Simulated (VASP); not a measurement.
# VPO5 (Cc) in VASP: electric field gradients with r2SCAN

Aim: the electric field gradients of VPO5 with r2SCAN.

Program: VASP 6.6.1. These are calculated values, not measurements. Logs are shortened: lines on timing, memory, paths and dates and some standing lists are left out, and cuts for length are marked.

## Step 1: The cell of the first run

Symmetry: Cc, No. 9, monoclinic system. The conventional cell has a = 6.861 Å, b = 7.770 Å, c = 7.510 Å, α = 90.00°, β = 113.44°, γ = 90.00°. Within 2.1 Å of V (site symmetry 1) lie 5 O at 1.61 to 1.92 Å. Within 2.0 Å of P (site symmetry 1) lie 4 O at 1.54 to 1.56 Å. O (site symmetry 1) has 1 P at 1.56 Å and 1 V at 1.90 Å within 2.1 Å. O (site symmetry 1) has 1 P at 1.54 Å and 1 V at 1.92 Å within 2.1 Å. Within 2.1 Å of O (site symmetry 1) lie 1 P at 1.55 Å and 1 V at 1.90 Å. O (site symmetry 1) has 1 P at 1.54 Å and 1 V at 1.92 Å within 2.0 Å. O (site symmetry 1) has 1 V at 1.61 Å within 2.1 Å.

## Step 2: Electric field gradients, r2SCAN

Input file POSCAR:

```
VPO5
1.0
    3.4305000000     -3.8851240000      0.0000000000
    3.4305000000      3.8851240000      0.0000000000
   -2.9871240000      0.0000000000      6.8904140000
V P O
2 2 10
Direct
    0.0552440000      0.5177790000      0.5378290000
    0.5177790000      0.0552440000      0.0378290000
    0.0715400000      0.9213450000      0.2495470000
    0.9213450000      0.0715400000      0.7495470000
    0.7631250000      0.8405870000      0.1280260000
    0.1536130000      0.2283680000      0.3652570000
    0.2283680000      0.1536130000      0.8652570000
    0.8405870000      0.7631250000      0.6280260000
    0.8635970000      0.2449000000      0.6091620000
    0.7410860000      0.1286780000      0.8822280000
    0.1286780000      0.7410860000      0.3822280000
    0.2449000000      0.8635970000      0.1091620000
    0.3310720000      0.6285370000      0.7199500000
    0.6285370000      0.3310720000      0.2199500000
```

Input file INCAR.step1:

```
  PREC = Accurate
  ENCUT = 520
  ISMEAR = -1
  SIGMA = 0.02
  LREAL = False
  LASPH = True
  NELM = 100
  NBANDS = 61
  GGA = PE
  ALGO = Normal
  EDIFF = 1E-4
  LWAVE = True
  LCHARG = False
  LUSENCCL = False
```

Input file INCAR.step2:

```
  PREC = Accurate
  ENCUT = 520
  EDIFF = 1E-8
  ISMEAR = -1
  SIGMA = 0.02
  LREAL = False
  LASPH = True
  NELM = 100
  ALGO = Normal
  ISIF = 2
  LWAVE = False
  LCHARG = False
  METAGGA = R2SCAN
  LMIXTAU = True
  LEFG = True
  NBANDS = 61
  ISTART = 1
  LUSENCCL = False
```

Input file KPOINTS:

```
regular mesh
0
Gamma
  4 4 3
```

Potentials or basis: VASP PAW PBE potentials, release 64 (V_sv, P, O).

Started as:

```console
cat potpaw_PBE.64/V_sv/POTCAR potpaw_PBE.64/P/POTCAR potpaw_PBE.64/O/POTCAR > POTCAR
cp INCAR.step1 INCAR
mpirun -np 1 vasp_std > vasp.out
cp INCAR.step2 INCAR
mpirun -np 1 vasp_std > vasp.out
```

OUTCAR:

```text
PREC = Accurate
   ENCUT = 520
   EDIFF = 1E-8
   ISMEAR = -1
   LREAL = False
   LASPH = True
   NELM = 100
   ISIF = 2
   METAGGA = R2SCAN
   ISTART = 1

 ion  position               nearest neighbor table
   1  0.055  0.518  0.538-  13 1.61   9 1.90   8 1.90  11 1.92   6 1.92
   2  0.518  0.055  0.038-  14 1.61  12 1.90   5 1.90  10 1.92   7 1.92
   3  0.072  0.921  0.250-  11 1.54   6 1.54  12 1.55   5 1.56
   4  0.921  0.072  0.750-  10 1.54   7 1.54   9 1.55   8 1.56
   5  0.763  0.841  0.128-   3 1.56   2 1.90
   6  0.154  0.228  0.365-   3 1.54   1 1.92
   7  0.228  0.154  0.865-   4 1.54   2 1.92
   8  0.841  0.763  0.628-   4 1.56   1 1.90
   9  0.864  0.245  0.609-   4 1.55   1 1.90
  10  0.741  0.129  0.882-   4 1.54   2 1.92
  11  0.129  0.741  0.382-   3 1.54   1 1.92
  12  0.245  0.864  0.109-   3 1.55   2 1.90
  13  0.331  0.629  0.720-   1 1.61
  14  0.629  0.331  0.220-   2 1.61

  LATTYP: Found a base centered monoclinic cell.
 ALAT       =     6.8610000000
 B/A-ratio  =     1.1325241218
 C/A-ratio  =     1.0945985917
 COS(beta)  =    -0.3977506947

  Lattice vectors:

 A1 = (   3.4305000000,  -3.8851240000,   0.0000000000)
 A2 = (   3.4305000000,   3.8851240000,   0.0000000000)
 A3 = (  -2.9871240000,   0.0000000000,   6.8904140000)

Analysis of symmetry for initial positions (statically):
=====================================================================
 Subroutine PRICEL returns:
 Original cell was already a primitive cell.

 Routine SETGRP: Setting up the symmetry group for a
 base centered monoclinic supercell.

 Subroutine GETGRP returns: Found  2 space group operations
 (whereof  1 operations were pure point group operations)
 out of a pool of  4 trial point group operations.

The static configuration has the point symmetry C_1 .
 The point group associated with its full space group is C_1h.

Analysis of symmetry for dynamics (positions and initial velocities):
=====================================================================
 Subroutine PRICEL returns:
 Original cell was already a primitive cell.

 Routine SETGRP: Setting up the symmetry group for a
 base centered monoclinic supercell.

 Subroutine GETGRP returns: Found  2 space group operations
 (whereof  1 operations were pure point group operations)
 out of a pool of  4 trial point group operations.

The dynamic configuration has the point symmetry C_1 .
 The point group associated with its full space group is C_1h.

 Subroutine INISYM returns: Found  2 space group operations
 (whereof  1 operations are pure point group operations),
 and found     1 'primitive' translations

----------------------------------------------------------------------------------------

                                     Primitive cell

  volume of cell :     183.6697

  direct lattice vectors                    reciprocal lattice vectors
     3.430500000 -3.885124000  0.000000000     0.145751348 -0.128696021  0.063185949
     3.430500000  3.885124000  0.000000000     0.145751348  0.128696021  0.063185949
    -2.987124000  0.000000000  6.890414000    -0.000000000  0.000000000  0.145129161

  length of vectors
     5.182906399  5.182906399  7.510040937     0.204447024  0.204447024  0.145129161

  position of ions in fractional coordinates (direct lattice)
     0.055244000  0.517779000  0.537829000
     0.517779000  0.055244000  0.037829000
     0.071540000  0.921345000  0.249547000
     0.921345000  0.071540000  0.749547000
     0.763125000  0.840587000  0.128026000
     0.153613000  0.228368000  0.365257000
     0.228368000  0.153613000  0.865257000
     0.840587000  0.763125000  0.628026000
     0.863597000  0.244900000  0.609162000
     0.741086000  0.128678000  0.882228000
     0.128678000  0.741086000  0.382228000
     0.244900000  0.863597000  0.109162000
     0.331072000  0.628537000  0.719950000
     0.628537000  0.331072000  0.219950000

  ion indices of the primitive-cell ions
   primitive index   ion index
                 1           1
                 2           2
                 3           3
                 4           4
                 5           5
                 6           6
                 7           7
                 8           8
                 9           9
                10          10
                11          11
                12          12
[... 74 lines left out ...]
   POTIM  = 0.5000    time-step for ionic-motion
   TEBEG  =    0.0;   TEEND  =   0.0 temperature during run
   PSTRESS=    0.0 pullay stress
   NELECT =      96.0000    total number of electrons
   NUPDOWN=      -1.0000    fix difference up-down
   EMIN   =  10.00;   EMAX   =-10.00  energy-range for DOS
   EFERMI =   0.00;   METHOD = LEGACY
   ISMEAR =    -1;   SIGMA  =   0.02  broadening in eV -4-tet -1-fermi 0-gaus
   EFERMI_NEDOS =   21; number of points for ismear=-14 and -15
   IALGO  =     38    algorithm
   IMIX   =      4    mixing-type and parameters
     AMIX     =   0.40;   BMIX     =  1.00
     AMIX_MAG =   1.60;   BMIX_MAG =  1.00
  volume/ion in A,a.u.               =      13.12        88.53
  Fermi-wavevector in a.u.,A,eV,Ry     =   1.318720  2.492020 23.660849  1.739023
  Thomas-Fermi vector in A             =   2.448670
   LORBIT       =      0    0 simple, 1 ext, 2 COOP (PROOUT), +10 PAW based schemes
   METAGGA = R2SCAN    functional components
   LHFCALC =     F    Hartree Fock is set to
   AEXX    =    0.0000 exact exchange contribution
   IVDW    =     0    specifies the selected vdW correction
   LEPSILON=     F    determine dielectric tensor
   LRPA    =     F    only Hartree local field effects (RPA)
 non-spin polarized calculation
  energy-cutoff  :      520.00
  volume of cell :      183.67
 maximum number of plane-waves:      4971
 NGX is ok and might be reduce to    40
   NGX = 19   NGY = 19   NGZ = 27

 number of electron      95.9999997 magnetization

 Free energy of the ion-electron system (eV)
  ---------------------------------------------------
  ext. energy  EPLUGINS =         0.00000000
  ---------------------------------------------------
  free energy    TOTEN  =      -139.76055367 eV

  energy without entropy =     -139.76055367  energy(sigma->0) =     -139.76055367

 E-fermi :   0.8931     XC(G=0):  -9.8726

 val. band max:        0.2610544710   @ k =   0.0000   0.0000   0.0000
 cond. band min:       2.1779141016   @ k =   0.0000   0.0000   0.0000
 fundamental gap:      1.9168596306
 Fermi energy:         0.8930870143

 k-point     1 :       0.0000    0.0000    0.0000
  band No.  band energies     occupation
      1     -67.0931      2.00000
      2     -67.0928      2.00000
      3     -39.9196      2.00000
      4     -39.9087      2.00000
      5     -39.7548      2.00000
      6     -39.7542      2.00000
[... 1060 lines left out ...]
     59       8.9249      0.00000
     60      10.6664      0.00000
 [bands above 60 left out]

------------------------ aborting loop because EDIFF is reached ----------------------------------------

  FORCE on cell =-STRESS in cart. coord.  units (eV):
  Direction    XX          YY          ZZ          XY          YZ          ZX
  --------------------------------------------------------------------------------------
  -------------------------------------------------------------------------------------
  Total       -8.5584046     -8.7272751     -9.4633457      0.0000000      0.0000000     -0.7012835
  in kB      -74.6561822    -76.1292631    -82.5501117      0.0000000      0.0000000     -6.1173955
  external PRESSURE =     -77.7785190 kB  Pullay stress =       0.0000000 kB

 VOLUME and BASIS-vectors are now :
 -----------------------------------------------------------------------------
  energy-cutoff  :      520.00
  volume of cell :      183.67
      direct lattice vectors                 reciprocal lattice vectors
     3.430500000 -3.885124000  0.000000000     0.145751348 -0.128696021  0.063185949
     3.430500000  3.885124000  0.000000000     0.145751348  0.128696021  0.063185949
    -2.987124000  0.000000000  6.890414000    -0.000000000  0.000000000  0.145129161

 POSITION                                       TOTAL-FORCE (eV/Angst)
 -----------------------------------------------------------------------------------
      0.35919      1.79701      3.70586         0.523215     -0.449485      0.868932
      1.85276     -1.79701      0.26066         0.523215      0.449485      0.868932
      2.66066      3.30160      1.71948        -0.067407     -0.073345      0.089513
      1.16710     -3.30160      5.16469        -0.067407      0.073345      0.089513
      5.11910      0.30095      0.88215         0.487329      0.117330      0.151845
      0.21932      0.29043      2.51677        -0.471491     -0.075266     -0.003388
     -1.27424     -0.29043      5.96198        -0.471491      0.075266     -0.003388
      3.62554     -0.30095      4.32736         0.487329     -0.117330      0.151845
      1.98306     -2.40371      4.19738         0.148472     -0.213446      0.119631
      0.34840     -2.37928      6.07892         0.103184     -0.319794     -0.146023
      1.84196      2.37928      2.63371         0.103184      0.319794     -0.146023
      3.47662      2.40371      0.75217         0.148472      0.213446      0.119631
      1.14136      1.15569      4.96075        -0.723303      0.631907     -1.080510
      2.63492     -1.15569      1.51555        -0.723303     -0.631907     -1.080510
 -----------------------------------------------------------------------------------
    total drift:                                0.002869     -0.000000     -0.007699

  FREE ENERGIE OF THE ION-ELECTRON SYSTEM (eV)
  ---------------------------------------------------
  free  energy   TOTEN  =      -139.7605536688 eV

  energy  without entropy=     -139.7605536688  energy(sigma->0) =     -139.76055367

 Electric field gradients (V/A^2)
---------------------------------------------------------------------
 ion       V_xx      V_yy      V_zz      V_xy      V_xz      V_yz
---------------------------------------------------------------------
   1       9.558     1.133   -10.691   -15.928    -0.807    -6.084
   2       9.558     1.133   -10.691    15.928    -0.807     6.084
   3       0.673    -2.574     1.901    -2.390     4.004     1.582
   4       0.673    -2.574     1.901     2.390     4.004    -1.582
   5     -10.674    28.534   -17.860   -41.241    36.898   -60.389
   6      -5.814    16.118   -10.304    45.094    39.972    62.800
   7      -5.814    16.118   -10.304   -45.094    39.972   -62.800
   8     -10.674    28.534   -17.860    41.241    36.898    60.389
   9      23.135   -13.580    -9.556    45.742   -58.027   -42.578
  10       6.940    -6.513    -0.427   -50.385   -62.157    47.373
  11       6.940    -6.513    -0.427    50.385   -62.157   -47.373
  12      23.135   -13.580    -9.556   -45.742   -58.027    42.578
  13       2.905    -0.543    -2.363     3.322    -3.933     4.340
  14       2.905    -0.543    -2.363    -3.322    -3.933    -4.340
---------------------------------------------------------------------

 Electric field gradients after diagonalization (V/A^2)
 (convention: |V_zz| > |V_xx| > |V_yy|)
----------------------------------------------------------------------
 ion       V_xx      V_yy      V_zz     asymmetry (V_yy - V_xx)/ V_zz
----------------------------------------------------------------------
   1     -16.348    -5.769    22.117       0.478
   2     -16.348    -5.769    22.117       0.478
   3       5.356     0.164    -5.520       0.941
   4       5.356     0.164    -5.520       0.941
   5     -61.162   -36.702    97.864       0.250
   6     -61.517   -39.502   101.020       0.218
   7     -61.517   -39.502   101.020       0.218
   8     -61.162   -36.702    97.864       0.250
   9     -56.822   -44.088   100.911       0.126
  10     -59.010   -48.470   107.480       0.098
  11     -59.010   -48.470   107.480       0.098
  12     -56.822   -44.088   100.911       0.126
  13       5.282     2.978    -8.260       0.279
  14       5.282     2.978    -8.260       0.279
----------------------------------------------------------------------

           NMR quadrupolar parameters

 Cq : quadrupolar parameter    Cq=e*Q*V_zz/h
 eta: asymmetry parameters     (V_yy - V_xx)/ V_zz
 Q  : nuclear electric quadrupole moment in mb (millibarn)
----------------------------------------------------------------------
 ion       Cq(MHz)       eta       Q (mb)
----------------------------------------------------------------------
   1       0.053       0.478       1.000
   2       0.053       0.478       1.000
   3      -0.013       0.941       1.000
   4      -0.013       0.941       1.000
   5       0.237       0.250       1.000
   6       0.244       0.218       1.000
   7       0.244       0.218       1.000
   8       0.237       0.250       1.000
   9       0.244       0.126       1.000
  10       0.260       0.098       1.000
  11       0.260       0.098       1.000
  12       0.244       0.126       1.000
  13      -0.020       0.279       1.000
  14      -0.020       0.279       1.000
----------------------------------------------------------------------
```

It took 4.9 min on 1 × NVIDIA H100 80GB with 1 thread of AMD EPYC 7R13 (Zen 3), shared host; peak memory 1.4 GiB.

What came out:

- Free energy: -139.7606 eV
- Pressure: -7.8 GPa
- Largest force: 1.446 eV/Å
- Band gap on the k mesh: 1.92 eV
- Largest electric field gradient by atom: V +22.1; P -5.5; O +97.9, +101.0, +100.9, +107.5, -8.3 (each value once) V/Å²

Forces in eV/Å, atoms in the order of the input:
```
V    0.523 -0.449  0.869
V    0.523  0.449  0.869
P   -0.067 -0.073  0.090
P   -0.067  0.073  0.090
O    0.487  0.117  0.152
O   -0.471 -0.075 -0.003
O   -0.471  0.075 -0.003
O    0.487 -0.117  0.152
O    0.148 -0.213  0.120
O    0.103 -0.320 -0.146
O    0.103  0.320 -0.146
O    0.148  0.213  0.120
O   -0.723  0.632 -1.081
O   -0.723 -0.632 -1.081
```

Levels at points of the mesh, in eV from the valence-band top:
```csv
k point,band 45,band 46,band 47,band 48,band 49,band 50,band 51,band 52
"(0.00, 0.00, 0.00)",-0.54,-0.38,-0.31,0.00,1.92,1.96,3.09,3.12
"(0.50, 0.00, 0.00)",-0.74,-0.67,-0.42,-0.03,1.95,2.43,3.06,3.10
"(0.50, 0.50, 0.00)",-0.80,-0.79,-0.71,-0.27,2.27,2.57,3.03,3.05
```

Electric field gradients, principal values (V/Å²):
| atom | least | middle | greatest (by size) |
| --- | --- | --- | --- |
| 1 V | -5.769 | -16.348 | 22.117 |
| 2 V | -5.769 | -16.348 | 22.117 |
| 3 P | 0.164 | 5.356 | -5.520 |
| 4 P | 0.164 | 5.356 | -5.520 |
| 5 O | -36.702 | -61.162 | 97.864 |
| 6 O | -39.502 | -61.517 | 101.020 |
| 7 O | -39.502 | -61.517 | 101.020 |
| 8 O | -36.702 | -61.162 | 97.864 |
| 9 O | -44.088 | -56.822 | 100.911 |
| 10 O | -48.470 | -59.010 | 107.480 |
| 11 O | -48.470 | -59.010 | 107.480 |
| 12 O | -44.088 | -56.822 | 100.911 |
| 13 O | 2.978 | 5.282 | -8.260 |
| 14 O | 2.978 | 5.282 | -8.260 |

Caveat: the cell stands under tension; without QUAD_EFG the Cq values of the log hold for a quadrupole moment of 1 mb, not for the nuclei; the PAW data sets were made with another functional, which shifts forces and pressure a little; an odd mesh through Γ misses points on the zone boundary, where band edges can lie.
